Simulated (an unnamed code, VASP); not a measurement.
# SnS2: VASP beside the unnamed code, part 2 of 2

Wanted: the spread between two codes on one cell, functional and k mesh.

VASP 6.6.1 and the unnamed code.

So far: Starting point; the unnamed code: zone-centre phonons, PBEsol with D3(BJ).

### 3. VASP: zone-centre phonons, PBEsol with D3(BJ)

Level of this step: PBEsol with D3(BJ); plane waves and PAW (Sn_d, S) (VASP).

The same cell, functional, mesh and smearing now go to VASP, with its own data sets and cutoff.

Lines of VASP's logs that name or quote its potential files are left out.

The input, INCAR:

```
SYSTEM = SnS2
PREC = Accurate
ENCUT = 450
EDIFF = 1E-08
NELM = 100
ISMEAR = 0
SIGMA = 0.03
LREAL = .FALSE.
ALGO = Normal
GGA = PS
IVDW = 12
NBANDS = 19
LORBIT = 11
LWAVE = .FALSE.
LCHARG = .FALSE.
KPAR = 4
IBRION = 6
NFREE = 2
POTIM = 0.015
NSW = 1
ISIF = 2
```

The input, POSCAR:

```
SnS2
1.0
    3.6247061360      0.0000000000      0.0000000000
   -1.8123530680      3.1390875950      0.0000000000
    0.0000000000      0.0000000000      5.5734214735
Sn S
1 2
Direct
    0.0000000000      0.0000000000      0.0000000000
    0.6666666667      0.3333333333      0.7355197831
    0.3333333333      0.6666666667      0.2644802169
```

The input, KPOINTS:

```
Automatic mesh
0
Gamma
10 10 6
0 0 0
```

The projector-augmented-wave data sets are Sn_d and S (PBE family, release 64).

Run with:

```console
$ mpirun -np 4 vasp_std
```

Numbers of over 12 decimals in the logs are rounded to 6 here.

The log of the run:

```text
[banner, memory and clock lines left out]
running    4 mpi-ranks, on    1 nodes
 distrk:  each k-point on    1 cores,    4 groups
 distr:  one band on    1 cores,    1 groups

 POSCAR found type information on POSCAR SnS
 POSCAR found :  2 types and       3 ions
|                                                                             |
|               ----> ADVICE to this user running VASP <----                  |
|                                                                             |
|     You enforced a specific xc type in the INCAR file but a different       |
|     [... a line on the potential file left out ...]
|     I HOPE YOU KNOW WHAT YOU ARE DOING!                                     |
|                                                                             |

 LDA part: xc-table for (Slater+PW92), standard interpolation
 POSCAR, INCAR and KPOINTS ok, starting setup
 FFT: planning ... GRIDC
 FFT: planning ... GRID_SOFT
 FFT: planning ... GRID
 WAVECAR not read
 entering main loop
       N       E                     dE             d eps       ncg     rms          rms(c)
DAV:   1     0.193003345749E+03    0.19300E+03   -0.11652E+04  2842   0.151E+03
DAV:   2     0.696851065196E+01   -0.18603E+03   -0.17960E+03  2960   0.376E+02
DAV:   3    -0.139426053338E+02   -0.20911E+02   -0.20456E+02  3374   0.114E+02
DAV:   4    -0.146577985634E+02   -0.71519E+00   -0.71363E+00  3318   0.220E+01
DAV:   5    -0.146773033488E+02   -0.19505E-01   -0.19502E-01  3847   0.372E+00    0.910E+00
DAV:   6    -0.142666104835E+02    0.41069E+00   -0.80562E-01  4132   0.108E+01    0.626E+00
DAV:   7    -0.142315029850E+02    0.35107E-01   -0.26348E-01  3612   0.371E+00    0.157E+00
DAV:   8    -0.142282388211E+02    0.32642E-02   -0.26606E-02  3697   0.167E+00    0.628E-01
DAV:   9    -0.142281640128E+02    0.74808E-04   -0.21043E-03  3086   0.345E-01    0.147E-01
DAV:  10    -0.142281651730E+02   -0.11602E-05   -0.27762E-04  3671   0.112E-01    0.624E-02
DAV:  11    -0.142281830036E+02   -0.17831E-04   -0.28987E-05  3006   0.340E-02    0.122E-02
DAV:  12    -0.142281847098E+02   -0.17062E-05   -0.21473E-06  3472   0.107E-02    0.127E-02
DAV:  13    -0.142281852828E+02   -0.57295E-06   -0.98838E-07  2970   0.718E-03    0.226E-03
DAV:  14    -0.142281852844E+02   -0.15948E-08   -0.53336E-08  3549   0.167E-03
   1 F= -.15147091E+02 E0= -.15147091E+02  d E =-.768290E-24
[... from here on, the cycles between the ionic steps are left out ...]
   2 F= -.15146337E+02 E0= -.15146337E+02  d E =-.718202E-24
   3 F= -.15146337E+02 E0= -.15146337E+02  d E =-.730240E-24
   4 F= -.15145115E+02 E0= -.15145115E+02  d E =-.105901E-23
   5 F= -.15145115E+02 E0= -.15145115E+02  d E =-.105745E-23
   6 F= -.15146582E+02 E0= -.15146582E+02  d E =-.110899E-10
   7 F= -.15146582E+02 E0= -.15146582E+02  d E =-.110550E-10
   8 F= -.15145948E+02 E0= -.15145948E+02  d E =-.241083E-11
 Finite differences progress:
  Degree of freedom:   4/  4
  Displacement:        1/  2
  Total:               7/  8
 bond charge predicted
       N       E                     dE             d eps       ncg     rms          rms(c)
DAV:   1    -0.142236842879E+02    0.35100E-02   -0.91670E-01  2736   0.410E+00    0.474E-01
DAV:   2    -0.142269722616E+02   -0.32880E-02   -0.42513E-02  3191   0.123E+00    0.131E-01
DAV:   3    -0.142269372082E+02    0.35053E-04   -0.15488E-03  3408   0.259E-01    0.736E-02
DAV:   4    -0.142268894040E+02    0.47804E-04   -0.13129E-04  3269   0.657E-02    0.362E-02
DAV:   5    -0.142268784334E+02    0.10971E-04   -0.32450E-05  3363   0.342E-02    0.188E-02
DAV:   6    -0.142268776247E+02    0.80869E-06   -0.78963E-06  3704   0.168E-02    0.147E-02
DAV:   7    -0.142268771801E+02    0.44463E-06   -0.34613E-06  2933   0.106E-02    0.531E-03
DAV:   8    -0.142268771290E+02    0.51030E-07   -0.40284E-07  3133   0.392E-03    0.183E-03
DAV:   9    -0.142268771176E+02    0.11408E-07   -0.24479E-08  2880   0.116E-03    0.886E-04
DAV:  10    -0.142268771184E+02   -0.82264E-09   -0.77203E-09  1714   0.695E-04
   9 F= -.15145931E+02 E0= -.15145931E+02  d E =-.313141E-20
 Finite differences progress:
  Degree of freedom:   4/  4
  Displacement:        2/  2
  Total:               8/  8
```

Hardware: 4 MPI ranks of AMD EPYC 7R43 (Zen 3), shared host.

Parts of OUTCAR (step 3):

```text
ion  position               nearest neighbor table
   1  0.000  0.000  0.000-   2 2.56   3 2.56   3 2.56   2 2.56   2 2.56   3 2.56
   2  0.667  0.333  0.736-   1 2.56   1 2.56   1 2.56
   3  0.333  0.667  0.264-   1 2.56   1 2.56   1 2.56

  LATTYP: Found a hexagonal cell.
 ALAT       =     3.6247061360
 C/A-ratio  =     1.5376202275

 Subroutine GETGRP returns: Found 12 space group operations
 (whereof 12 operations were pure point group operations)

The static configuration has the point symmetry D_3d.

 Found     72 irreducible k-points:

   k-points           NKPTS =     72   k-points in BZ     NKDIM =     72   number of bands    NBANDS=     19

   dimension x,y,z NGX =    28 NGY =   28 NGZ =   40
   dimension x,y,z NGXF=    56 NGYF=   56 NGZF=   80

   ENCUT  =  450.0 eV  33.07 Ry    5.75 a.u.   6.27  6.27  9.64*2*pi/ulx,y,z

   NELECT =      26.0000    total number of electrons

 k-points in reciprocal lattice and weights: Automatic mesh
   0.00000000  0.00000000  0.00000000       0.002
   0.10000000  0.00000000  0.00000000       0.010
   0.20000000  0.00000000  0.00000000       0.010
   0.30000000  0.00000000  0.00000000       0.010
   0.40000000 -0.00000000  0.00000000       0.010
   0.50000000  0.00000000  0.00000000       0.005
   0.10000000  0.10000000  0.00000000       0.010
   0.20000000  0.10000000  0.00000000       0.020
   0.30000000  0.10000000  0.00000000       0.020
[...]
0.40000000  0.20000000  0.50000000       0.010
   0.30000000  0.30000000  0.50000000       0.010

 Edisp (eV)   -0.91875

 average (electrostatic) potential at core
       1-100.7573       2 -85.0644       3 -85.1064

 E-fermi :   5.9412

 k-point     1 :       0.0000    0.0000    0.0000
  band No.  band energies     occupation
    ...
      9       4.8334      2.00000
     10       4.8334      2.00000
     11       5.0121      2.00000
     12       5.0121      2.00000
     13       5.7420      2.00000
     14       7.3404      0.00000
     15       8.9863      0.00000
     16      10.9334      0.00000
     17      10.9334      0.00000
     18      14.5536      0.00000
    ...

 k-point     2 :       0.1000    0.0000    0.0000
  band No.  band energies     occupation
    ...
      9       3.7734      2.00000
     10       4.3665      2.00000
     11       4.6090      2.00000
     12       5.2776      2.00000
     13       5.7550      2.00000
     14       8.0083      0.00000
     15       9.5370      0.00000
     16      10.6180      0.00000
     17      11.1105      0.00000
     18      14.0536      0.00000
    ...

 k-point     3 :       0.2000    0.0000    0.0000
  band No.  band energies     occupation
    ...
      9       2.3248      2.00000
     10       3.6195      2.00000
     11       3.7646      2.00000
     12       5.3852      2.00000
     13       5.5787      2.00000
     14       8.3591      0.00000
     15       9.9428      0.00000
     16      11.1936      0.00000
     17      11.4045      0.00000
     18      12.8249      0.00000
    ...

 Edisp (eV)   -0.91905

  Total      -0.09002    -0.09002    -0.22134    -0.00000     0.00000     0.00000
  in kB      -2.27438    -2.27438    -5.59207    -0.00000     0.00000     0.00000
  external pressure =       -3.38 kB  Pullay stress =        0.00 kB

  energy-cutoff  :      450.00
  volume of cell :       63.42
      direct lattice vectors                 reciprocal lattice vectors
     3.624706136  0.000000000  0.000000000     0.275884434  0.159281952  0.000000000
    -1.812353068  3.139087595  0.000000000     0.000000000  0.318563904  0.000000000
     0.000000000  0.000000000  5.573421473     0.000000000  0.000000000  0.179423000

 POSITION                                       TOTAL-FORCE (eV/Angst)
 -----------------------------------------------------------------------------------
      0.00000      0.00000      0.00000         0.000000     -0.000000     -0.130995
      1.81235      1.04636      4.08436        -0.000000      0.000000      0.152797
     -0.00000      2.09273      1.47406        -0.000000     -0.000000     -0.021802
 -----------------------------------------------------------------------------------
    total drift:                                0.000000     -0.000000     -0.000076

  FREE ENERGIE OF THE ION-ELECTRON SYSTEM (eV)
  ---------------------------------------------------
  free  energy   TOTEN  =       -15.1459309913 eV

  energy  without entropy=      -15.1459309913  energy(sigma->0) =      -15.14593099

 Eigenvectors and eigenvalues of the dynamical matrix
 ----------------------------------------------------

   1 f  =   10.167099 THz    63.881769 2PiTHz  339.137927 cm-1    42.047725 meV
             X         Y         Z           dx          dy          dz
      0.000000  0.000000  0.000000    -0.000000    0.000000   -0.591960
      1.812353  1.046363  4.099362    -0.000000    0.000000    0.569905
     -0.000000  2.092725  1.474060     0.000000   -0.000000    0.569905

   2 f  =    9.422849 THz    59.205507 2PiTHz  314.312415 cm-1    38.969755 meV
             X         Y         Z           dx          dy          dz
      0.000000  0.000000  0.000000    -0.000000    0.000000    0.000000
      1.812353  1.046363  4.099362    -0.000000    0.000000    0.707107
     -0.000000  2.092725  1.474060     0.000000   -0.000000   -0.707107

   3 f  =    6.584670 THz    41.372700 2PiTHz  219.640940 cm-1    27.231994 meV
             X         Y         Z           dx          dy          dz
      0.000000  0.000000  0.000000    -0.000000   -0.000000   -0.000000
      1.812353  1.046363  4.099362     0.707107    0.000000   -0.000000
     -0.000000  2.092725  1.474060    -0.707107   -0.000000   -0.000000

   4 f  =    6.584670 THz    41.372700 2PiTHz  219.640940 cm-1    27.231994 meV
             X         Y         Z           dx          dy          dz
      0.000000  0.000000  0.000000     0.000000    0.000000    0.000000
      1.812353  1.046363  4.099362    -0.000000    0.707107   -0.000000
     -0.000000  2.092725  1.474060     0.000000   -0.707107    0.000000

   5 f  =    6.274841 THz    39.425989 2PiTHz  209.306165 cm-1    25.950645 meV
             X         Y         Z           dx          dy          dz
      0.000000  0.000000  0.000000     0.592396   -0.000001   -0.000000
      1.812353  1.046363  4.099362    -0.569679    0.000001   -0.000000
     -0.000000  2.092725  1.474060    -0.569679    0.000001   -0.000000

   6 f  =    6.274841 THz    39.425989 2PiTHz  209.306165 cm-1    25.950645 meV
             X         Y         Z           dx          dy          dz
      0.000000  0.000000  0.000000     0.000001    0.592396    0.000000
      1.812353  1.046363  4.099362    -0.000001   -0.569679   -0.000000
     -0.000000  2.092725  1.474060    -0.000001   -0.569679    0.000000

   7 f/i=    0.001194 THz     0.007503 2PiTHz    0.039833 cm-1     0.004939 meV
             X         Y         Z           dx          dy          dz
      0.000000  0.000000  0.000000     0.550258    0.588458    0.000000
      1.812353  1.046363  4.099362     0.286100    0.305962    0.000000
     -0.000000  2.092725  1.474060     0.286100    0.305962    0.000000

   8 f/i=    0.001194 THz     0.007503 2PiTHz    0.039833 cm-1     0.004939 meV
             X         Y         Z           dx          dy          dz
      0.000000  0.000000  0.000000     0.588458   -0.550258    0.000000
      1.812353  1.046363  4.099362     0.305962   -0.286100    0.000000
     -0.000000  2.092725  1.474060     0.305962   -0.286100    0.000000

   9 f/i=    0.003567 THz     0.022414 2PiTHz    0.118991 cm-1     0.014753 meV
             X         Y         Z           dx          dy          dz
      0.000000  0.000000  0.000000    -0.000000   -0.000000    0.805968
      1.812353  1.046363  4.099362    -0.000000   -0.000000    0.418579
     -0.000000  2.092725  1.474060    -0.000000   -0.000000    0.418579

 ELASTIC MODULI CONTR FROM IONIC RELAXATION (kBar)
 Direction    XX          YY          ZZ          XY          YZ          ZX
 --------------------------------------------------------------------------------
 XX        -192.5227   -175.6983   -417.6568      0.0000     53.0451     -0.0000
 YY        -175.6983   -192.5227   -417.6568     -0.0000    -53.0451      0.0000
 ZZ        -417.6568   -417.6568   -947.4594     -0.0000     -0.0000      0.0000
 XY           0.0000     -0.0000     -0.0000     -8.4122     -0.0000     53.0451
 YZ          53.0451    -53.0451     -0.0000     -0.0000   -334.4876      0.0000
 ZX          -0.0000      0.0000      0.0000     53.0451      0.0000   -334.4876
 --------------------------------------------------------------------------------

 total charge
# of ion       s       p       d       tot
------------------------------------------
    1        1.026   1.071  10.153  12.250
    2        1.364   2.314   0.000   3.677
    3        1.364   2.314   0.000   3.677
--------------------------------------------------
tot          3.753   5.698  10.153  19.604

[... 3 further parts left out ...]
```

CONTCAR:

```
SnS2
   1.00000000000000
     3.6247061359999999    0.0000000000000000    0.0000000000000000
    -1.8123530680000000    3.1390875949999999    0.0000000000000000
     0.0000000000000000    0.0000000000000000    5.5734214734999998
  Sn              S
     1     2
Direct
     0.0000000000000000    0.0000000000000000    0.0000000000000000
     0.6666666667000031    0.3333333332999970    0.7328284381028012
     0.3333333332999970    0.6666666667000030    0.2644802168999973
```

The last energy, forces, stress and levels in OUTCAR belong to the last displaced cell, not to the cell of POSCAR.

### 4. Comparison

Known differences besides the PAW data sets themselves: the cutoff is 420 eV in the unnamed code and 450 eV in VASP; the unnamed code makes its cores anew for this functional, VASP keeps those of its PBE data sets; VASP leaves aspherical gradient terms in its spheres out (LASPH is not set), the unnamed code keeps them; the unnamed code takes the dispersion share of the force constants at frozen C6 weights, VASP differentiates the full forces; VASP uses finite displacements, the unnamed code perturbation theory. Total energies have different zeros and are not compared.

Compared:

```tsv
quantity	unnamed code	VASP	difference
mode 4 to 5 (cm⁻¹)	210.2	209.3	+0.43 %
mode 6 to 7 (cm⁻¹)	220.3	219.6	+0.30 %
mode 8 (cm⁻¹)	313.9	314.3	-0.13 %
mode 9 (cm⁻¹)	338.9	339.1	-0.06 %
```

### 5. Summary of results

* difference in mode 4 to 5 (zone-centre phonons, PBEsol with D3(BJ)): 0.43 %

What this shows: The difference in mode 4 to 5 is 0.43 % (zone-centre phonons, PBEsol with D3(BJ)), within the 3 % picked in this series as the mark of a large difference. 1 further run on this material is not shown. Differences of this kind measure data sets and numerical settings, not the functional's error against experiment.

[Lines on the potential files, build, host, timing and source positions are cut from VASP's logs without a mark.]

[Logs are printed without paths, hosts, clocks, repeated set-up lines and the standing remarks that a program may print on its own settings, such as how far it seeks lower states.]

[Hosts, paths, dates, database ids (printed as entryN), source tags and the programs' standing remarks are cut or masked in the printed files.]
